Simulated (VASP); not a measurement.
Here is a VASP 6.6.1 calculation.

File INCAR:

```
SYSTEM = Al3Ga
PREC = Accurate ; ENCUT = 600
EDIFF = 1E-7 ; ISMEAR = 1
SIGMA = 0.1 ; LREAL = .FALSE.
LASPH = .TRUE. ; NELM = 80
ALGO = Normal ; ISIF = 3
LWAVE = .FALSE. ; LCHARG = .FALSE.
GGA = PE ; IBRION = 2
NSW = 60 ; EDIFFG = -0.02
```

Contents of KPOINTS:

```
Automatic mesh
0
G
  6 6 6
  0 0 0
```

Contents of POSCAR:

```
Al3Ga
1.0
   -4.0027918700      0.0000000000     -4.0027918700
    0.0000000000     -4.0027918700     -4.0027918700
   -4.0027918700     -4.0027918700      0.0000000000
Al Ga
6 2
Direct
    0.4904695100      0.5063094200      0.0047960300
    0.0023969700      0.9952692700      0.5010818600
    0.5026943600      0.9956323300      0.5033809700
    0.9986043200      0.5011969800      0.9986926400
    0.0042076900      0.5015182200      0.4972223700
    0.5022413400      0.9991462400      0.0021346500
    0.4975777600      0.5027213300      0.4942392200
    0.0018080600      0.9982062100      0.9984522500
```

Potentials or basis: VASP PAW PBE potentials, release 64 (Al, Ga_d).

The run is started by

```sh
$ cat potpaw_PBE.64/Al/POTCAR potpaw_PBE.64/Ga_d/POTCAR > POTCAR
$ mpirun -np 1 vasp_std > vasp.out
```

(1) Predict the relaxed volume.

(2) Estimate the relaxed cell.

Answers

(1) 16.87 Å³/atom.

(2) a = 5.757 Å, b = 5.758 Å, c = 5.757 Å, α = 60.00°, β = 59.99°, γ = 59.99°.

Time and hardware: the PBE cell relaxation behind this (8 atoms in its input) took 45 min of wall time on one MPI rank of Intel Xeon Platinum 8559C (Emerald Rapids). The host was shared, so the time is rough.
